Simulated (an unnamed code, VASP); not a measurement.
**LiPS3: VASP beside the unnamed code**

One calculation is typed for both programs; each brings its own data sets. How far apart do they land? The cell is taken from a series of runs on this material, whose earlier steps may have relaxed, scaled, displaced or heated it; both programs get it as it stands.

Method: plane waves, with VASP 6.6.1 beside it; HSE06, in the unnamed code.

### Step 1. The structure

It takes space group C2/m (No. 12, monoclinic). The conventional cell has a = 11.116 Å, b = 7.007 Å, c = 6.525 Å, α = 90.00°, β = 125.57°, γ = 90.00°. Nearest to Li lie 4 S at 2.54 to 2.58 Å. P has 4 S at 1.99 to 2.15 Å nearest. Nearest to S lie 2 P at 2.15 Å. Nearest to S lie 1 P at 2.01 Å and 2 Li at 2.58 Å. Nearest to S lie 1 P at 1.99 Å and 2 Li at 2.54 Å. Farther neighbours and most contacts between anions are not listed.

### Step 2. VASP: single point, HSE06

A single point takes one fixed geometry, so differences don't come from the geometry; what else differs is listed under the comparison.

Lines of VASP's logs that name or quote its potential files are left out.

The run reads the wave functions of an earlier VASP run, which isn't shown here.

INCAR reads:

```
SYSTEM = LiPS3
PREC = Accurate
ENCUT = 650
EDIFF = 1E-06
NELM = 100
ISMEAR = 0
SIGMA = 0.01
LREAL = .FALSE.
ALGO = Normal
LHFCALC = .TRUE.
AEXX = 0.25
GGA = PE
HFSCREEN = 0.208
LASPH = .TRUE.
NBANDS = 36
PRECFOCK = Fast
LORBIT = 11
LWAVE = .FALSE.
LCHARG = .FALSE.
KPAR = 2
NCORE = 4
ISIF = 2
```

POSCAR reads:

```
LiPS3
1.0
    5.5578000000     -3.5035000000      0.0000000000
    5.5578000000      3.5035000000      0.0000000000
   -3.7957895619      0.0000000000      5.3074392707
Li P S
2 2 6
Direct
    0.7591184309      0.2408815691      0.0000000000
    0.2408815691      0.7591184309      0.0000000000
    0.1535229576      0.1535229576      0.5780140654
    0.8464770424      0.8464770424      0.4219859346
    0.2240344925      0.7759655075      0.5000000000
    0.7759655075      0.2240344925      0.5000000000
    0.1971067740      0.1971067740      0.3187113102
    0.8028932260      0.8028932260      0.6812886898
    0.3227742362      0.3227742362      0.9408133490
    0.6772257638      0.6772257638      0.0591866510
```

KPOINTS reads:

```
Automatic mesh
0
Gamma
2 2 4
0 0 0
```

Potentials, in the order of the species: Li_sv, P and S (PBE family, release 64).

Launch:

```console
$ mpirun -np 8 vasp_std
```

Numbers of over 12 decimals in the logs are rounded to 6 here.

The program printed:

```text
[banner, memory and clock lines left out]
running    8 mpi-ranks, on    1 nodes
 distrk:  each k-point on    4 cores,    2 groups
 distr:  one band on    4 cores,    1 groups

 POSCAR found type information on POSCAR LiP S
 POSCAR found :  3 types and      10 ions
 LDA part: xc-table for (Slater+PW92), standard interpolation
 found WAVECAR, reading the header
 POSCAR, INCAR and KPOINTS ok, starting setup
 FFT: planning ... GRIDC
 FFT: planning ... GRID_SOFT
 FFT: planning ... GRID
 reading WAVECAR
 the WAVECAR file was read successfully
 initial charge from wavefunction
 entering main loop
       N       E                     dE             d eps       ncg     rms          rms(c)
DAV:   1    -0.545140058138E+02   -0.54514E+02   -0.10046E+00   728   0.516E+00    0.317E+00
DAV:   2    -0.545247530435E+02   -0.10747E-01   -0.11863E-01   872   0.157E+00    0.243E+00
DAV:   3    -0.545218218555E+02    0.29312E-02   -0.15038E-02   776   0.555E-01    0.146E+00
DAV:   4    -0.545214674861E+02    0.35437E-03   -0.33323E-03   852   0.245E-01    0.795E-01
DAV:   5    -0.545211236414E+02    0.34384E-03   -0.38360E-04   860   0.934E-02    0.448E-01
DAV:   6    -0.545210460474E+02    0.77594E-04   -0.22621E-04   832   0.630E-02    0.246E-01
DAV:   7    -0.545210268771E+02    0.19170E-04   -0.29196E-05   892   0.241E-02    0.144E-01
DAV:   8    -0.545210189602E+02    0.79169E-05   -0.66048E-06   852   0.138E-02    0.818E-02
DAV:   9    -0.545210171036E+02    0.18566E-05   -0.29523E-06   640   0.870E-03    0.443E-02
DAV:  10    -0.545210167215E+02    0.38206E-06   -0.90761E-07   420   0.515E-03
   1 F= -.54521017E+02 E0= -.54521017E+02  d E =-.102403E-70
```

Parts of OUTCAR (step 2):

```text
ion  position               nearest neighbor table
   1  0.759  0.241  0.000-   9 2.54  10 2.54   7 2.58   8 2.58
   2  0.241  0.759  0.000-   9 2.54  10 2.54   7 2.58   8 2.58
   3  0.154  0.154  0.578-   9 1.99   7 2.01   5 2.15   6 2.15   4 2.94
   4  0.846  0.846  0.422-  10 1.99   8 2.01   5 2.15   6 2.15   3 2.94
   5  0.224  0.776  0.500-   3 2.15   4 2.15
   6  0.776  0.224  0.500-   3 2.15   4 2.15
   7  0.197  0.197  0.319-   3 2.01   2 2.58   1 2.58
   8  0.803  0.803  0.681-   4 2.01   2 2.58   1 2.58
   9  0.323  0.323  0.941-   3 1.99   2 2.54   1 2.54
  10  0.677  0.677  0.059-   4 1.99   2 2.54   1 2.54

  LATTYP: Found a base centered monoclinic cell.
 ALAT       =    11.1156000000
 B/A-ratio  =     0.6303753284
 C/A-ratio  =     0.5870218432
 COS(beta)  =    -0.5817212858

 Subroutine GETGRP returns: Found  4 space group operations
 (whereof  4 operations were pure point group operations)

The static configuration has the point symmetry C_2h.

 Found      9 irreducible k-points:

   k-points           NKPTS =      9   k-points in BZ     NKDIM =     16   number of bands    NBANDS=     36

   dimension x,y,z NGX =    56 NGY =   56 NGZ =   54
   dimension x,y,z NGXF=   112 NGYF=  112 NGZF=  108

   ENCUT  =  650.0 eV  47.77 Ry    6.91 a.u.  13.66 13.66 13.56*2*pi/ulx,y,z

   NELECT =      52.0000    total number of electrons

 k-points in reciprocal lattice and weights: Automatic mesh
   0.00000000  0.00000000  0.00000000       0.062
   0.50000000 -0.00000000  0.00000000       0.125
   0.50000000  0.50000000  0.00000000       0.062
   0.00000000  0.00000000  0.25000000       0.125
   0.50000000 -0.00000000  0.25000000       0.250
   0.50000000  0.50000000  0.25000000       0.125
   0.00000000  0.00000000  0.50000000       0.062
   0.50000000 -0.00000000  0.50000000       0.125
   0.50000000  0.50000000  0.50000000       0.062

  exchange ACFDT corr.  =         0.00000000  see jH, gK, PRB 81, 115126

 average (electrostatic) potential at core
       1 -55.6845       2 -55.6845       3 -84.0926       4 -84.0926       5 -85.3386
       6 -85.3386       7 -84.1274       8 -84.1274       9 -84.0322      10 -84.0322

 E-fermi :   2.2735

 k-point     1 :       0.0000    0.0000    0.0000
  band No.  band energies     occupation
    ...
     22       0.6915      2.00000
     23       1.3474      2.00000
     24       1.6551      2.00000
     25       1.7737      2.00000
     26       2.1488      2.00000
     27       5.3199      0.00000
     28       5.8601      0.00000
     29       6.3503      0.00000
     30       7.1185      0.00000
     31       7.4817      0.00000
    ...

 k-point     2 :       0.5000   -0.0000    0.0000
  band No.  band energies     occupation
    ...
     22       0.8494      2.00000
     23       1.0743      2.00000
     24       1.3672      2.00000
     25       1.5398      2.00000
     26       1.6409      2.00000
     27       5.1667      0.00000
     28       6.1038      0.00000
     29       6.4771      0.00000
     30       7.0742      0.00000
     31       7.8120      0.00000
    ...

 k-point     3 :       0.5000    0.5000    0.0000
  band No.  band energies     occupation
    ...
     22       0.7647      2.00000
     23       0.9048      2.00000
     24       0.9936      2.00000
     25       1.6309      2.00000
     26       1.9209      2.00000
     27       5.6870      0.00000
     28       6.3662      0.00000
     29       6.5963      0.00000
     30       7.4266      0.00000
     31       7.7922      0.00000
    ...

  Total       -1.8326866     -1.2821131     -1.9404608      0.0000000      0.0000000     -0.0982947
  in kB      -14.2062257     -9.9384088    -15.0416468      0.0000000      0.0000000     -0.7619401
  external PRESSURE =     -13.0620938 kB  Pullay stress =       0.0000000 kB

  energy-cutoff  :      650.00
  volume of cell :      206.69
      direct lattice vectors                 reciprocal lattice vectors
     5.557800000 -3.503500000  0.000000000     0.089963655 -0.142714428  0.064340463
     5.557800000  3.503500000  0.000000000     0.089963655  0.142714428  0.064340463
    -3.795789562  0.000000000  5.307439271     0.000000000  0.000000000  0.188414780

 POSITION                                       TOTAL-FORCE (eV/Angst)
 -----------------------------------------------------------------------------------
      5.55780     -1.81564      0.00000        -0.000000      0.003791      0.000000
      5.55780      1.81564      0.00000        -0.000000     -0.003791     -0.000000
     -0.48752      0.00000      3.06777        -0.084267      0.000000      0.015076
      7.80733      0.00000      2.23966         0.084267      0.000000     -0.015076
      3.65991      1.93369      2.65372         0.000000      0.815954      0.000000
      3.65991     -1.93369      2.65372         0.000000     -0.815954      0.000000
      0.98120      0.00000      1.69154        -0.454433      0.000000      0.294956
      6.33861      0.00000      3.61590         0.454433      0.000000     -0.294956
      0.01670      0.00000      4.99331        -0.133553      0.000000     -0.559051
      7.30311      0.00000      0.31413         0.133553      0.000000      0.559051
 -----------------------------------------------------------------------------------
    total drift:                               -0.000002      0.000001     -0.000001

  FREE ENERGIE OF THE ION-ELECTRON SYSTEM (eV)
  ---------------------------------------------------
  free  energy   TOTEN  =       -54.5210167215 eV

  energy  without entropy=      -54.5210167215  energy(sigma->0) =      -54.52101672

 total charge
# of ion       s       p       d       tot
------------------------------------------
    1        2.009   0.041   0.000   2.051
    2        2.009   0.041   0.000   2.051
    3        0.974   1.370   0.000   2.344
    4        0.974   1.370   0.000   2.344
    5        1.367   2.340   0.000   3.706
    6        1.367   2.340   0.000   3.706
    7        1.347   2.407   0.000   3.754
    8        1.347   2.407   0.000   3.754
    9        1.344   2.425   0.000   3.770
   10        1.344   2.425   0.000   3.770
--------------------------------------------------
tot         14.084  17.167   0.000  31.251

[... 3 further parts left out ...]
```

The k-mesh is coarse for exact exchange; levels may shift by about 0.1 eV on a finer one.

[end of part 1 of 2]

[Lines on the potential files, build, host, timing and source positions are cut from VASP's logs without a mark.]

[Logs are printed without paths, hosts, clocks, repeated set-up lines and the standing remarks that a program may print on its own settings, such as how far it seeks lower states.]

[Hosts, paths, dates, database ids (printed as entryN), source tags and the programs' standing remarks are cut or masked in the printed files.]

[VASP runs that did not converge can be left out without a line of their own.]
